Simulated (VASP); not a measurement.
# SbAs (R3m) in VASP: notebook

One crystal, SbAs, is run at these levels: PBE; tasks: relaxation of cell and atoms.

Everything below comes from runs of VASP 6.6.1. Logs are shortened: lines on timing, memory, paths and dates and some standing lists are left out, and cuts for length are marked.

## 1. The structure

Symmetry: R3m, No. 160, trigonal system. The conventional cell has a = 4.065 Å, b = 4.065 Å, c = 11.150 Å, α = 90.00°, β = 90.00°, γ = 120.00°. Sb (site symmetry 3m) is surrounded by 3 As at 2.73 Å. As (site symmetry 3m) is surrounded by 3 Sb at 2.73 Å.

The cell is a database's computed one.

## 2. Relaxation of cell and atoms, PBE, target pressure 10 GPa, at which the enthalpy is minimised

The input, INCAR:

```
SYSTEM = SbAs
ALGO     = Normal         ! electronic algorithm
EDIFF    = 1E-7           ! SCF threshold, eV
EDIFFG   = -0.02          ! ionic threshold
ENCUT    = 600            ! plane-wave cutoff, eV
GGA      = PE             ! functional
IBRION   = 2              ! ionic algorithm
ISIF     = 3              ! what is computed and relaxed
ISMEAR   = -1             ! smearing method
LASPH    = .TRUE.         ! aspherical terms in the spheres
LCHARG   = .FALSE.        ! write CHGCAR
LREAL    = .FALSE.        ! projectors in reciprocal space
LWAVE    = .FALSE.        ! write WAVECAR
NELM     = 100            ! most SCF steps
NSW      = 60             ! ionic steps
PREC     = Accurate       ! precision mode
PSTRESS  = 100          
SIGMA    = 0.05           ! smearing width, eV
```

The input, KPOINTS:

```
k-points
0
G
  8 8 8
  0 0 0
```

The input, POSCAR:

```
SbAs
1.0
    2.0327141219      1.1735880455      3.7165943000
   -2.0327141219      1.1735880455      3.7165943000
    0.0000000000     -2.3471760909      3.7165943000
Sb As
1 1
Direct
    0.7709015900      0.7709015900      0.7709015900
    0.2291004100      0.2291004100      0.2291004100
```

Potentials or basis: VASP PAW PBE potentials, release 64 (Sb, As).

Command:

```
> cat potpaw_PBE.64/Sb/POTCAR potpaw_PBE.64/As/POTCAR > POTCAR
> mpirun -np 1 vasp_std > vasp.out
```

OUTCAR:

```text
SYSTEM = SbAs
   EDIFF = 1E-7
   EDIFFG = -0.02
   ENCUT = 600
   GGA = PE
   IBRION = 2
   ISIF = 3
   ISMEAR = -1
   LASPH = .TRUE.
   LREAL = .FALSE.
   NELM = 100
   NSW = 60
   PREC = Accurate
   PSTRESS = 100

 ion  position               nearest neighbor table
   1  0.771  0.771  0.771-   2 2.73   2 2.73   2 2.73   2 3.30   2 3.30   2 3.30
   2  0.229  0.229  0.229-   1 2.73   1 2.73   1 2.73   1 3.30   1 3.30   1 3.30

  LATTYP: Found a trigonal (rhomboedric) cell.
 ALAT       =     4.3957148216
 COS(alpha) =     0.5723154261

  Lattice vectors:

 A1 = (   2.0327141219,   1.1735880455,   3.7165943000)
 A2 = (  -2.0327141219,   1.1735880455,   3.7165943000)
 A3 = (   0.0000000000,  -2.3471760909,   3.7165943000)

Analysis of symmetry for initial positions (statically):
=====================================================================
 Subroutine PRICEL returns:
 Original cell was already a primitive cell.

 Routine SETGRP: Setting up the symmetry group for a
 trigonal (rhombohedral) supercell.

 Subroutine GETGRP returns: Found  6 space group operations
 (whereof  6 operations were pure point group operations)
 out of a pool of 12 trial point group operations.

The static configuration has the point symmetry C_3v.

Analysis of symmetry for dynamics (positions and initial velocities):
=====================================================================
 Subroutine PRICEL returns:
 Original cell was already a primitive cell.

 Routine SETGRP: Setting up the symmetry group for a
 trigonal (rhombohedral) supercell.

 Subroutine GETGRP returns: Found  6 space group operations
 (whereof  6 operations were pure point group operations)
 out of a pool of 12 trial point group operations.

The dynamic configuration has the point symmetry C_3v.

 Subroutine INISYM returns: Found  6 space group operations
 (whereof  6 operations are pure point group operations),
 and found     1 'primitive' translations

----------------------------------------------------------------------------------------

                                     Primitive cell

  volume of cell :      53.1972

  direct lattice vectors                    reciprocal lattice vectors
     2.032714122  1.173588046  3.716594300     0.245976547  0.142014625  0.089687845
    -2.032714122  1.173588046  3.716594300    -0.245976547  0.142014625  0.089687845
     0.000000000 -2.347176091  3.716594300     0.000000000 -0.284029251  0.089687845

  length of vectors
     4.395714822  4.395714822  4.395714822     0.297853193  0.297853193  0.297853193

  position of ions in fractional coordinates (direct lattice)
     0.770901590  0.770901590  0.770901590
     0.229100410  0.229100410  0.229100410

  ion indices of the primitive-cell ions
   primitive index   ion index
                 1           1
                 2           2

----------------------------------------------------------------------------------------

 KPOINTS: k-points

Automatic generation of k-mesh.
 Grid dimensions read from file:
 generate k-points for:    8    8    8

 Generating k-lattice:

  Cartesian coordinates                     Fractional coordinates (reciprocal lattice)
     0.030747068  0.017751828  0.011210981     0.125000000  0.000000000  0.000000000
    -0.030747068  0.017751828  0.011210981     0.000000000  0.125000000  0.000000000
     0.000000000 -0.035503656  0.011210981     0.000000000  0.000000000  0.125000000

  Length of vectors
     0.037231649  0.037231649  0.037231649

  Shift w.r.t. Gamma in fractional coordinates (k-lattice)
     0.000000000  0.000000000  0.000000000

 Subroutine IBZKPT returns following result:
 ===========================================

 Found     65 irreducible k-points:

 Following reciprocal coordinates:
            Coordinates               Weight
  0.000000  0.000000  0.000000      1.000000
  0.125000  0.000000  0.000000      6.000000
  0.250000  0.000000  0.000000      6.000000
  0.375000  0.000000  0.000000      6.000000
  0.500000  0.000000  0.000000      3.000000
  0.125000  0.125000  0.000000      6.000000
[... 16 lines left out ...]
  0.250000  0.125000  0.125000      6.000000
  0.375000  0.125000  0.125000      6.000000
 [... further k-points ...]
   k-points           NKPTS =     65   k-points in BZ     NKDIM =     65   number of bands    NBANDS=      9
   number of dos      NEDOS =    301   number of ions     NIONS =      2
   total plane-waves  NPLWV =  46656
   dimension x,y,z NGX =    36 NGY =   36 NGZ =   36
   dimension x,y,z NGXF=    72 NGYF=   72 NGZF=   72
   ions per type =               1   1
   NGX,Y,Z   is equivalent  to a cutoff of  13.62, 13.62, 13.62 a.u.
   NGXF,Y,Z  is equivalent  to a cutoff of  27.23, 27.23, 27.23 a.u.
 SYSTEM =  SbAs
   PREC   = accura    normal or accurate (medium, high low for compatibility)
   ISTART =      0    job   : 0-new  1-cont  2-samecut
   ICHARG =      2    charge: 1-file 2-atom 10-const
   ISPIN  =      1    spin polarized calculation?
   LNONCOLLINEAR =      F non collinear calculations
   LSORBIT =      F    spin-orbit coupling
   LASPH  =      T    aspherical Exc in radial PAW
   ENCUT  =  600.0 eV  44.10 Ry    6.64 a.u.   8.78  8.78  8.78*2*pi/ulx,y,z
   NELM   =    100;   NELMIN=  2; NELMDL= -5     # of ELM steps
   EDIFF  = 0.1E-06   stopping-criterion for ELM
   LREAL  =      F    real-space projection
   EDIFFG = -.2E-01   stopping-criterion for IOM
   NSW    =     60    number of steps for IOM
   IBRION =      2    ionic relax: 0-MD 1-quasi-New 2-CG
   NFREE  =      1    steps in history (QN), initial steepest desc. (CG)
   ISIF   =      3    stress and relaxation
   ISYM   =      2    0-nonsym 1-usesym 2-fastsym
   POTIM  = 0.5000    time-step for ionic-motion
   TEBEG  =    0.0;   TEEND  =   0.0 temperature during run
   PSTRESS=  100.0 pullay stress
   NELECT =      10.0000    total number of electrons
   NUPDOWN=      -1.0000    fix difference up-down
   EMIN   =  10.00;   EMAX   =-10.00  energy-range for DOS
   EFERMI =   0.00;   METHOD = LEGACY
   ISMEAR =    -1;   SIGMA  =   0.05  broadening in eV -4-tet -1-fermi 0-gaus
   EFERMI_NEDOS =   21; number of points for ismear=-14 and -15
   IALGO  =     38    algorithm
   IMIX   =      4    mixing-type and parameters
     AMIX     =   0.40;   BMIX     =  1.00
     AMIX_MAG =   1.60;   BMIX_MAG =  1.00
  volume/ion in A,a.u.               =      26.60       179.50
  Fermi-wavevector in a.u.,A,eV,Ry     =   0.937804  1.772192 11.966000  0.879476
  Thomas-Fermi vector in A             =   2.064952
   LORBIT       =      0    0 simple, 1 ext, 2 COOP (PROOUT), +10 PAW based schemes
   GGA     = PE    functional components
   LHFCALC =     F    Hartree Fock is set to
   AEXX    =    0.0000 exact exchange contribution
   IVDW    =     0    specifies the selected vdW correction
   LEPSILON=     F    determine dielectric tensor
   LRPA    =     F    only Hartree local field effects (RPA)
 conjugate gradient relaxation of ions
 non-spin polarized calculation
  energy-cutoff  :      600.00
  volume of cell :       53.20
 maximum number of plane-waves:      1809
   NGX = 17   NGY = 17   NGZ = 17

--------------------------------------- Ionic step        1  -------------------------------------------

 number of electron      10.0000000 magnetization

 Free energy of the ion-electron system (eV)
  ---------------------------------------------------
  ext. energy  EPLUGINS =         0.00000000
  ---------------------------------------------------
  free energy    TOTEN  =        -8.83634663 eV

  energy without entropy =       -8.83469603  energy(sigma->0) =       -8.83552133

 E-fermi :   6.2758     XC(G=0):  -9.5912

 val. band max:        6.2692624207   @ k =   0.3750   0.2500   0.2500
 cond. band min:       6.4158076608   @ k =   0.3750   0.1250   0.1250
 fundamental gap:      0.1465452401
 Fermi energy:         6.2757883567

 k-point     1 :       0.0000    0.0000    0.0000
  band No.  band energies     occupation
      1      -7.4158      2.00000
      2       0.6622      2.00000
      3       3.9233      2.00000
      4       4.3573      2.00000
      5       4.3573      2.00000
      6       8.0291      0.00000
      7       9.0153      0.00000
      8       9.0153      0.00000
      9      12.2035      0.00000
[... 265 lines left out ...]
 k-point    24 :       0.3750    0.1250    0.1250
  band No.  band energies     occupation
      1      -6.4458      2.00000
      2      -1.7955      2.00000
      3       2.5483      2.00000
      4       4.3091      2.00000
      5       6.1706      1.78236
      6       6.4158      0.11461
      7       7.4608      0.00000
      8       9.3107      0.00000
      9      11.8229      0.00000

 [... further k-points ...]

------------------------ aborting loop because EDIFF is reached ----------------------------------------

  FORCE on cell =-STRESS in cart. coord.  units (eV):
  Direction    XX          YY          ZZ          XY          YZ          ZX
  --------------------------------------------------------------------------------------
  -------------------------------------------------------------------------------------
  Total        0.4993360      0.4993360      0.2421159      0.0000000      0.0000000      0.0000000
  in kB       15.0388645     15.0388645      7.2919821      0.0000000      0.0000000      0.0000000
  external PRESSURE =     -87.5434296 kB  Pullay stress =     100.0000000 kB
[... 97 lines left out ...]
  energy  without entropy=       -8.6516228969  energy(sigma->0) =       -8.65330048

  enthalpy is  TOTEN    =        -5.6897127236 eV   P V=        2.9652653409

[... ionic steps 4 to 8 ...]

--------------------------------------- Ionic step        9  -------------------------------------------

 number of electron      10.0000000 magnetization

------------------------ aborting loop because EDIFF is reached ----------------------------------------
[... 71 lines left out ...]
--------------------------------------- Ionic step       11  -------------------------------------------

 number of electron      10.0000000 magnetization

 Free energy of the ion-electron system (eV)
  ---------------------------------------------------
  ext. energy  EPLUGINS =         0.00000000
  ---------------------------------------------------
  free energy    TOTEN  =        -8.63612987 eV

  energy without entropy =       -8.63247680  energy(sigma->0) =       -8.63430334

 E-fermi :   8.1021     XC(G=0): -10.3344

 val. band max:        8.0969585772   @ k =   0.5000   0.0000   0.0000
 cond. band min:       8.1603104171   @ k =   0.3750   0.2500   0.2500
 fundamental gap:      0.0633518400
 Fermi energy:         8.1020906692

 k-point     1 :       0.0000    0.0000    0.0000
  band No.  band energies     occupation
      1      -6.5945      2.00000
      2       3.4899      2.00000
      3       5.7279      2.00000
      4       5.8868      2.00000
      5       5.8868      2.00000
      6      11.1604      0.00000
      7      11.6148      0.00000
      8      11.6148      0.00000
      9      13.3327      0.00000
[... 265 lines left out ...]
 k-point    24 :       0.3750    0.1250    0.1250
  band No.  band energies     occupation
      1      -5.3622      2.00000
      2      -0.2343      2.00000
      3       4.1624      2.00000
      4       6.5154      2.00000
      5       8.1710      0.40233
      6       8.4283      0.00293
      7       8.4911      0.00084
      8      11.7672      0.00000
      9      13.6580      0.00000

 [... further k-points ...]

------------------------ aborting loop because EDIFF is reached ----------------------------------------

  FORCE on cell =-STRESS in cart. coord.  units (eV):
  Direction    XX          YY          ZZ          XY          YZ          ZX
  --------------------------------------------------------------------------------------
  -------------------------------------------------------------------------------------
  Total        2.8267926      2.8267926      2.8272898      0.0000000      0.0000000      0.0000000
  in kB       99.7846215     99.7846215     99.8021729      0.0000000      0.0000000      0.0000000
  external PRESSURE =      -0.2095280 kB  Pullay stress =     100.0000000 kB
[... 21 lines left out ...]
  energy  without entropy=       -8.6324768034  energy(sigma->0) =       -8.63430334

  enthalpy is  TOTEN    =        -5.8032358152 eV   P V=        2.8328940587

 reached required accuracy - stopping structural energy minimisation
```

Wall time 2.3 min (1 thread of Intel Xeon 6975P-C (Granite Rapids), shared host); peak memory 0.24 GiB.

What came out:

- Free energy: -8.6361 eV
- Relaxed volume: 22.69 Å³/atom
- Relaxed cell: a = 4.042 Å, b = 4.042 Å, c = 4.042 Å, α = 58.77°, β = 58.77°, γ = 58.77°
- Space group after relaxing (to 0.05 Å): R3m (No. 160)
- Energy change on relaxing (the enthalpy is what falls): +100.1 meV/atom
- Ionic steps: 11
- Pressure after relaxing: 10.0 GPa
- Largest force after relaxing: 0.014 eV/Å
- Band gap on the k mesh: none (metal or under the smearing width)

Forces in eV/Å, atoms in the order of the input:
```
Sb   0.000  0.000 -0.014
As   0.000  0.000  0.014
```

The path:
```
step  energy change (eV)  largest force (eV/Å)  pressure (GPa)  volume (Å³)
   1              0.0000                0.2063            1.25        53.20
   2              0.6370                1.8690           22.85        42.77
   3              0.1814                0.9758           10.18        47.51
   4              0.1817                0.5360           10.31        46.33
   5              0.2720                0.0152           12.13        44.40
   6              0.2489                0.0525           11.68        44.73
   7              0.1470                0.1466            7.50        46.42
   8              0.1992                0.0399            9.79        45.46
   9              0.1986                0.0163            9.84        45.44
  10              0.1995                0.0077            9.94        45.40
  11              0.2002                0.0138            9.98        45.39
```

Final structure:
```
Sb As
1.0
     1.98339    1.14511    3.33070
    -1.98339    1.14511    3.33070
     0.00000   -2.29022    3.33070
Sb As
1 1
Direct
  0.76078 0.76078 0.76078
  0.23923 0.23923 0.23923
```

Caveat: the cell is relaxed towards a set pressure, so the enthalpy falls and the energy may rise. Spin-orbit coupling is left out, which matters for the levels of Sb.

(Continued in part 2 of 2.)
